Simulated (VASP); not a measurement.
Input of a VASP 6.6.1 run:

The input POSCAR:

```
ZnGa3
1.0
    8.1417240000      0.0000000000      0.0000000000
    0.0000000000      4.0708620000      0.0000000000
    0.0000000000      0.0000000000      4.0708620000
Zn Ga
2 6
Direct
    0.0082897676      0.0149914195      0.0010599721
    0.4977275083     -0.0064089620      0.0035923596
   -0.0017696498      0.4974776841      0.4961897505
    0.2506854814     -0.0019504469      0.4994514675
    0.2521434035      0.5028234806      0.0006625132
    0.5018123926      0.5030853416      0.4865394602
    0.7528713820     -0.0073601119      0.5041541570
    0.7465514675      0.5035503537     -0.0035105587
```

INCAR.step1

```
PREC = Accurate
ENCUT = 440
ISMEAR = 1
SIGMA = 0.15
LREAL = False
LASPH = True
NELM = 120
NBANDS = 61
GGA = PE
ALGO = Normal
EDIFF = 1E-5
LWAVE = True
LCHARG = False
GGA_COMPAT = False
```

File INCAR.step2:

```
PREC = Accurate
ENCUT = 440
EDIFF = 1E-6
ISMEAR = 1
SIGMA = 0.15
LREAL = False
LASPH = True
NELM = 120
ALGO = Normal
ISIF = 2
LWAVE = False
LCHARG = False
METAGGA = R2SCAN
LMIXTAU = True
NBANDS = 61
ISTART = 1
GGA_COMPAT = False
```

File KPOINTS:

```
Automatic mesh
0
Gamma
  1 2 2
```

Potentials or basis: VASP PAW PBE potentials, release 64 (Zn, Ga_d).

Run with:

```bash
$ cat potpaw_PBE.64/Zn/POTCAR potpaw_PBE.64/Ga_d/POTCAR > POTCAR
$ cp INCAR.step1 INCAR
$ mpirun -np 1 vasp_std > vasp.out
$ cp INCAR.step2 INCAR
$ mpirun -np 1 vasp_std > vasp.out
```

**Question.** Predict the largest force.

**Answer.** 0.132 eV/Å.

**Question.** What does it give for the band gap on the k mesh?

**Answer.** Zero (bands 51 and 52 overlap by 3.31 eV).

Forces on the atoms (eV/Å):
```
Zn  -0.004 -0.026  0.072
Zn   0.033 -0.029  0.046
Ga  -0.031  0.098 -0.083
Ga  -0.011 -0.080 -0.031
Ga  -0.057  0.070  0.025
Ga   0.075 -0.010  0.000
Ga  -0.031 -0.043 -0.089
Ga   0.027  0.020  0.061
```

Caveat: the k points lie up to 0.77 Å⁻¹ apart, too coarse for converged energies and pressures of a metal; the PAW data sets were made with another functional, which shifts forces and pressure a little.

The r2SCAN single point behind this (8 atoms in its input) took 64 s of wall time on one MPI rank of Intel Xeon 6975P-C (Granite Rapids). The host was shared with other jobs.
